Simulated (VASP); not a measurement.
# ScPt3 (Pm-3m) in VASP: electric field gradients with r2SCAN

Aim: the electric field gradients of ScPt3 with r2SCAN.

All numbers are computed with VASP 6.6.1; they aren't measurements. Logs are shortened: lines on timing, memory, paths and dates and some standing lists are left out, and cuts for length are marked.

## Step 1: The structure

The structure is cubic, space group Pm-3m (No. 221). Conventional cell: a = 3.984 Å, b = 3.984 Å, c = 3.984 Å, α = 90.00°, β = 90.00°, γ = 90.00°. Sc (site symmetry m-3m) has 12 Pt at 2.82 Å as nearest neighbours. Pt (site symmetry 4/mmm) has 4 Sc at 2.82 Å and 8 Pt at 2.82 Å as nearest neighbours.

The cell comes from a database or a generator and needn't be the stable form of this composition.

## Step 2: Electric field gradients, r2SCAN

The input, POSCAR:

```
ScPt3
1.0
    3.9842364800      0.0000000000      0.0000000000
    0.0000000000      3.9842364800      0.0000000000
    0.0000000000      0.0000000000      3.9842364800
Sc Pt
1 3
Direct
    0.0000000000      0.0000000000      0.0000000000
    0.5000000000      0.5000000000      0.0000000000
    0.5000000000      0.0000000000      0.5000000000
    0.0000000000      0.5000000000      0.5000000000
```

The input, INCAR.step1:

```
SYSTEM = ScPt3
ALGO = Normal
EDIFF = 1E-4
ENCUT = 520
GGA = PE
ISMEAR = -4
LASPH = .TRUE.
LCHARG = .FALSE.
LREAL = .FALSE.
LWAVE = .TRUE.
NBANDS = 28
NELM = 80
PREC = Accurate
SIGMA = 0.1
```

The input, INCAR.step2:

```
SYSTEM = ScPt3
ALGO = Normal
EDIFF = 1E-8
ENCUT = 520
ISIF = 2
ISMEAR = -4
ISTART = 1
LASPH = .TRUE.
LCHARG = .FALSE.
LEFG = .TRUE.
LMIXTAU = .TRUE.
LREAL = .FALSE.
LWAVE = .FALSE.
METAGGA = R2SCAN
NBANDS = 28
NELM = 80
PREC = Accurate
SIGMA = 0.1
```

The input, KPOINTS:

```
k-points
0
G
  8 8 8
  0 0 0
```

Potentials or basis: VASP PAW PBE potentials, release 64 (Sc_sv, Pt).

Command:

```sh
cat potpaw_PBE.64/Sc_sv/POTCAR potpaw_PBE.64/Pt/POTCAR > POTCAR
cp INCAR.step1 INCAR
mpirun -np 1 vasp_std > vasp.out
cp INCAR.step2 INCAR
mpirun -np 1 vasp_std > vasp.out
```

OUTCAR:

```text
SYSTEM = ScPt3
   EDIFF = 1E-8
   ENCUT = 520
   ISIF = 2
   ISMEAR = -4
   ISTART = 1
   LASPH = .TRUE.
   LREAL = .FALSE.
   METAGGA = R2SCAN
   NELM = 80
   PREC = Accurate

 ion  position               nearest neighbor table
   1  0.000  0.000  0.000-   2 2.82   3 2.82   4 2.82   3 2.82   4 2.82   2 2.82   4 2.82   4 2.82
                             2 2.82   3 2.82   3 2.82   2 2.82
   2  0.500  0.500  0.000-   1 2.82   3 2.82   4 2.82   3 2.82   4 2.82   1 2.82   3 2.82   3 2.82
                             1 2.82   4 2.82   4 2.82   1 2.82
   3  0.500  0.000  0.500-   1 2.82   2 2.82   4 2.82   1 2.82   2 2.82   2 2.82   4 2.82   2 2.82
                             1 2.82   4 2.82   1 2.82   4 2.82
   4  0.000  0.500  0.500-   1 2.82   2 2.82   3 2.82   1 2.82   2 2.82   1 2.82   3 2.82   1 2.82
                             2 2.82   3 2.82   2 2.82   3 2.82

  LATTYP: Found a simple cubic cell.
 ALAT       =     3.9842364800

  Lattice vectors:

 A1 = (   3.9842364800,   0.0000000000,   0.0000000000)
 A2 = (   0.0000000000,   3.9842364800,   0.0000000000)
 A3 = (   0.0000000000,   0.0000000000,   3.9842364800)

Analysis of symmetry for initial positions (statically):
=====================================================================
 Subroutine PRICEL returns:
 Original cell was already a primitive cell.

 Routine SETGRP: Setting up the symmetry group for a
 simple cubic supercell.

 Subroutine GETGRP returns: Found 48 space group operations
 (whereof 48 operations were pure point group operations)
 out of a pool of 48 trial point group operations.

The static configuration has the point symmetry O_h .

Analysis of symmetry for dynamics (positions and initial velocities):
=====================================================================
 Subroutine PRICEL returns:
 Original cell was already a primitive cell.

 Routine SETGRP: Setting up the symmetry group for a
 simple cubic supercell.

 Subroutine GETGRP returns: Found 48 space group operations
 (whereof 48 operations were pure point group operations)
 out of a pool of 48 trial point group operations.

The dynamic configuration has the point symmetry O_h .

 Subroutine INISYM returns: Found 48 space group operations
 (whereof 48 operations are pure point group operations),
 and found     1 'primitive' translations

----------------------------------------------------------------------------------------

                                     Primitive cell

  volume of cell :      63.2463

  direct lattice vectors                    reciprocal lattice vectors
     3.984236480  0.000000000  0.000000000     0.250989118  0.000000000  0.000000000
     0.000000000  3.984236480  0.000000000     0.000000000  0.250989118  0.000000000
     0.000000000  0.000000000  3.984236480     0.000000000  0.000000000  0.250989118

  length of vectors
     3.984236480  3.984236480  3.984236480     0.250989118  0.250989118  0.250989118

  position of ions in fractional coordinates (direct lattice)
     0.000000000  0.000000000  0.000000000
     0.500000000  0.500000000  0.000000000
     0.500000000  0.000000000  0.500000000
     0.000000000  0.500000000  0.500000000

  ion indices of the primitive-cell ions
   primitive index   ion index
                 1           1
                 2           2
                 3           3
                 4           4

----------------------------------------------------------------------------------------

 KPOINTS: k-points

Automatic generation of k-mesh.
 Grid dimensions read from file:
 generate k-points for:    8    8    8

 Generating k-lattice:

  Cartesian coordinates                     Fractional coordinates (reciprocal lattice)
     0.031373640  0.000000000  0.000000000     0.125000000  0.000000000  0.000000000
     0.000000000  0.031373640  0.000000000     0.000000000  0.125000000  0.000000000
     0.000000000  0.000000000  0.031373640     0.000000000  0.000000000  0.125000000

  Length of vectors
     0.031373640  0.031373640  0.031373640
[... 43 lines left out ...]
   ions per type =               1   3
   NGX,Y,Z   is equivalent  to a cutoff of  12.52, 12.52, 12.52 a.u.
   NGXF,Y,Z  is equivalent  to a cutoff of  25.04, 25.04, 25.04 a.u.
 SYSTEM =  ScPt3
   PREC   = accura    normal or accurate (medium, high low for compatibility)
   ISTART =      1    job   : 0-new  1-cont  2-samecut
   ICHARG =      0    charge: 1-file 2-atom 10-const
   ISPIN  =      1    spin polarized calculation?
   LNONCOLLINEAR =      F non collinear calculations
   LSORBIT =      F    spin-orbit coupling
   LASPH  =      T    aspherical Exc in radial PAW
   ENCUT  =  520.0 eV  38.22 Ry    6.18 a.u.   7.41  7.41  7.41*2*pi/ulx,y,z
   NELM   =     80;   NELMIN=  2; NELMDL=  0     # of ELM steps
   EDIFF  = 0.1E-07   stopping-criterion for ELM
   LREAL  =      F    real-space projection
   EDIFFG = 0.1E-06   stopping-criterion for IOM
   NSW    =      0    number of steps for IOM
   IBRION =     -1    ionic relax: 0-MD 1-quasi-New 2-CG
   NFREE  =      0    steps in history (QN), initial steepest desc. (CG)
   ISIF   =      2    stress and relaxation
   ISYM   =      2    0-nonsym 1-usesym 2-fastsym
   POTIM  = 0.5000    time-step for ionic-motion
   TEBEG  =    0.0;   TEEND  =   0.0 temperature during run
   PSTRESS=    0.0 pullay stress
   NELECT =      41.0000    total number of electrons
   NUPDOWN=      -1.0000    fix difference up-down
   EMIN   =  10.00;   EMAX   =-10.00  energy-range for DOS
   EFERMI =   0.00;   METHOD = LEGACY
   ISMEAR =    -4;   SIGMA  =   0.10  broadening in eV -4-tet -1-fermi 0-gaus
   EFERMI_NEDOS =   21; number of points for ismear=-14 and -15
   IALGO  =     38    algorithm
   IMIX   =      4    mixing-type and parameters
     AMIX     =   0.40;   BMIX     =  1.00
     AMIX_MAG =   1.60;   BMIX_MAG =  1.00
  volume/ion in A,a.u.               =      15.81       106.70
  Fermi-wavevector in a.u.,A,eV,Ry     =   1.416852  2.677461 27.313264  2.007468
  Thomas-Fermi vector in A             =   2.538143
   LORBIT       =      0    0 simple, 1 ext, 2 COOP (PROOUT), +10 PAW based schemes
   METAGGA = R2SCAN    functional components
   LHFCALC =     F    Hartree Fock is set to
   AEXX    =    0.0000 exact exchange contribution
   IVDW    =     0    specifies the selected vdW correction
   LEPSILON=     F    determine dielectric tensor
   LRPA    =     F    only Hartree local field effects (RPA)
 non-spin polarized calculation
 Fermi weights with tetrahedron method witout Bloechl corrections
  energy-cutoff  :      520.00
  volume of cell :       63.25
 maximum number of plane-waves:      1743
 NGX is ok and might be reduce to    30
   NGX = 15   NGY = 15   NGZ = 15

 number of electron      41.0000015 magnetization

 Free energy of the ion-electron system (eV)
  ---------------------------------------------------
  ext. energy  EPLUGINS =         0.00000000
  ---------------------------------------------------
  free energy    TOTEN  =      -170.28374997 eV

  energy without entropy =     -170.28374997  energy(sigma->0) =     -170.28374997

 E-fermi :   9.2437     XC(G=0): -13.9245

 val. band max:        9.8055993138   @ k =   0.0000   0.0000   0.0000
 cond. band min:       9.2844320360   @ k =   0.3750   0.1250   0.1250
 fundamental gap:     -0.5211672778
 Fermi energy:         9.2436824048

 k-point     1 :       0.0000    0.0000    0.0000
  band No.  band energies     occupation
      1     -41.9064      2.00000
      2     -19.5862      2.00000
      3     -19.5862      2.00000
      4     -19.5862      2.00000
      5       0.0084      2.00000
      6       2.9009      2.00000
[... 733 lines left out ...]
     27      14.6458      0.00000
     28      14.7884      0.00000

 [... further k-points ...]
[... 5 lines left out ...]
  --------------------------------------------------------------------------------------
  -------------------------------------------------------------------------------------
  Total       -0.0000424     -0.0000424     -0.0000424     -0.0000000     -0.0000000      0.0000000
  in kB       -0.0010733     -0.0010733     -0.0010733     -0.0000000     -0.0000000      0.0000000
  external PRESSURE =      -0.0010733 kB  Pullay stress =       0.0000000 kB

 VOLUME and BASIS-vectors are now :
 -----------------------------------------------------------------------------
  energy-cutoff  :      520.00
  volume of cell :       63.25
      direct lattice vectors                 reciprocal lattice vectors
     3.984236480  0.000000000  0.000000000     0.250989118  0.000000000  0.000000000
     0.000000000  3.984236480  0.000000000     0.000000000  0.250989118  0.000000000
     0.000000000  0.000000000  3.984236480     0.000000000  0.000000000  0.250989118

 POSITION                                       TOTAL-FORCE (eV/Angst)
 -----------------------------------------------------------------------------------
      0.00000      0.00000      0.00000         0.000000      0.000000      0.000000
      1.99212      1.99212      0.00000         0.000000      0.000000      0.000000
      1.99212      0.00000      1.99212         0.000000      0.000000      0.000000
      0.00000      1.99212      1.99212         0.000000      0.000000      0.000000
 -----------------------------------------------------------------------------------
    total drift:                                0.000000      0.000000     -0.000000

  FREE ENERGIE OF THE ION-ELECTRON SYSTEM (eV)
  ---------------------------------------------------
  free  energy   TOTEN  =      -170.2837499712 eV

  energy  without entropy=     -170.2837499712  energy(sigma->0) =     -170.28374997

 Electric field gradients (V/A^2)
---------------------------------------------------------------------
 ion       V_xx      V_yy      V_zz      V_xy      V_xz      V_yz
---------------------------------------------------------------------
   1      -0.000    -0.000     0.000    -0.000     0.000    -0.000
   2      19.765    19.765   -39.529    -0.000     0.000     0.000
   3      19.765   -39.529    19.765     0.000     0.000     0.000
   4     -39.529    19.765    19.765     0.000     0.000    -0.000
---------------------------------------------------------------------

 Electric field gradients after diagonalization (V/A^2)
 (convention: |V_zz| > |V_xx| > |V_yy|)
----------------------------------------------------------------------
 ion       V_xx      V_yy      V_zz     asymmetry (V_yy - V_xx)/ V_zz
----------------------------------------------------------------------
   1      -0.000    -0.000     0.000       0.701
   2      19.765    19.765   -39.529       0.000
   3      19.765    19.765   -39.529       0.000
   4      19.765    19.765   -39.529       0.000
----------------------------------------------------------------------

           NMR quadrupolar parameters

 Cq : quadrupolar parameter    Cq=e*Q*V_zz/h
 eta: asymmetry parameters     (V_yy - V_xx)/ V_zz
 Q  : nuclear electric quadrupole moment in mb (millibarn)
----------------------------------------------------------------------
 ion       Cq(MHz)       eta       Q (mb)
----------------------------------------------------------------------
   1       0.000       0.701       1.000
   2      -0.096       0.000       1.000
   3      -0.096       0.000       1.000
   4      -0.096       0.000       1.000
----------------------------------------------------------------------
```

Run time: 7 min. Hardware: 1 thread of AMD EPYC, shared host; peak memory 0.17 GiB.

Results:

* Free energy: -170.2837 eV
* Pressure: 0.0 GPa
* Band gap on the k mesh: none (metal or under the smearing width)

Electric field gradients, principal values (V/Å²):
```tsv
atom	Vxx	Vyy	Vzz
1 Sc	0.000	0.000	0.000
2 Pt	19.765	19.765	-39.529
3 Pt	19.765	19.765	-39.529
4 Pt	19.765	19.765	-39.529
```

Caveat: the PAW data sets were made with another functional, which shifts forces and pressure a little. Spin-orbit coupling is left out, which matters for the levels of Pt.
